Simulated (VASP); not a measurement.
Input of a VASP 6.6.1 run:

INCAR

```
SYSTEM = V5Ru4
PREC = Accurate
ENCUT = 520
EDIFF = 1E-6
ISMEAR = -5
SIGMA = 0.05
LREAL = .False.
LASPH = .True.
NELM = 100
ALGO = Fast
ISIF = 2
LWAVE = .False.
LCHARG = .True.
ISPIN = 2
MAGMOM = 2 2 2 2 2 1 1 1 1
LORBIT = 11
NUPDOWN = 0
LMAXMIX = 4
LDAU = .True.
LDAUTYPE = 1
LDAUL = 2 2
LDAUU = 3.5 3
LDAUJ = 1 1
LDAUPRINT = 1
GGA = PE
LELF = .True.
LVHAR = .True.
LVACPOTAV = .True.
```

The input KPOINTS:

```
regular mesh
0
Gamma
  9 9 1
  0 0 0
```

The input POSCAR:

```
V5Ru4
1.0
    2.9600000000      0.0000000000      0.0000000000
    0.0000000000      2.9600000000      0.0000000000
    0.0000000000      0.0000000000     27.3600000000
V Ru
5 4
Direct
    0.5000000000      0.5000000000      0.2741228070
    0.5000000000      0.5000000000      0.3870614035
    0.5000000000      0.5000000000      0.5000000000
    0.5000000000      0.5000000000      0.6129385965
    0.5000000000      0.5000000000      0.7258771930
    0.0000000000      0.0000000000      0.3305921053
    0.0000000000      0.0000000000      0.4435307018
    0.0000000000      0.0000000000      0.5564692982
    0.0000000000      0.0000000000      0.6694078947
```

Potentials or basis: VASP PAW PBE potentials, release 64 (V_sv, Ru_pv).

Command:

```bash
$ cat potpaw_PBE.64/V_sv/POTCAR potpaw_PBE.64/Ru_pv/POTCAR > POTCAR
$ mpirun -np 1 vasp_std > vasp.out
```

Question: Predict the largest force.

Answer: 0.731 eV/Å.

Forces in eV/Å, atoms in the order of the input:
```
V    0.000  0.000 -0.131
V    0.000  0.000  0.676
V    0.000  0.000  0.000
V    0.000  0.000 -0.676
V    0.000  0.000  0.131
Ru   0.000  0.000 -0.731
Ru   0.000  0.000 -0.366
Ru   0.000  0.000  0.366
Ru   0.000  0.000  0.731
```

Caveat: the moment is held away from its start; the total moment is fixed, so each spin has its own Fermi level; the U is typed as a test and isn't derived for this compound. The state reached can hang on the start; a lower one may exist.

Timing: the VASP run behind this took 25 min of wall time on one MPI rank of Intel Xeon Platinum 8488C (Sapphire Rapids). The host was shared with other jobs, which can slow a run.
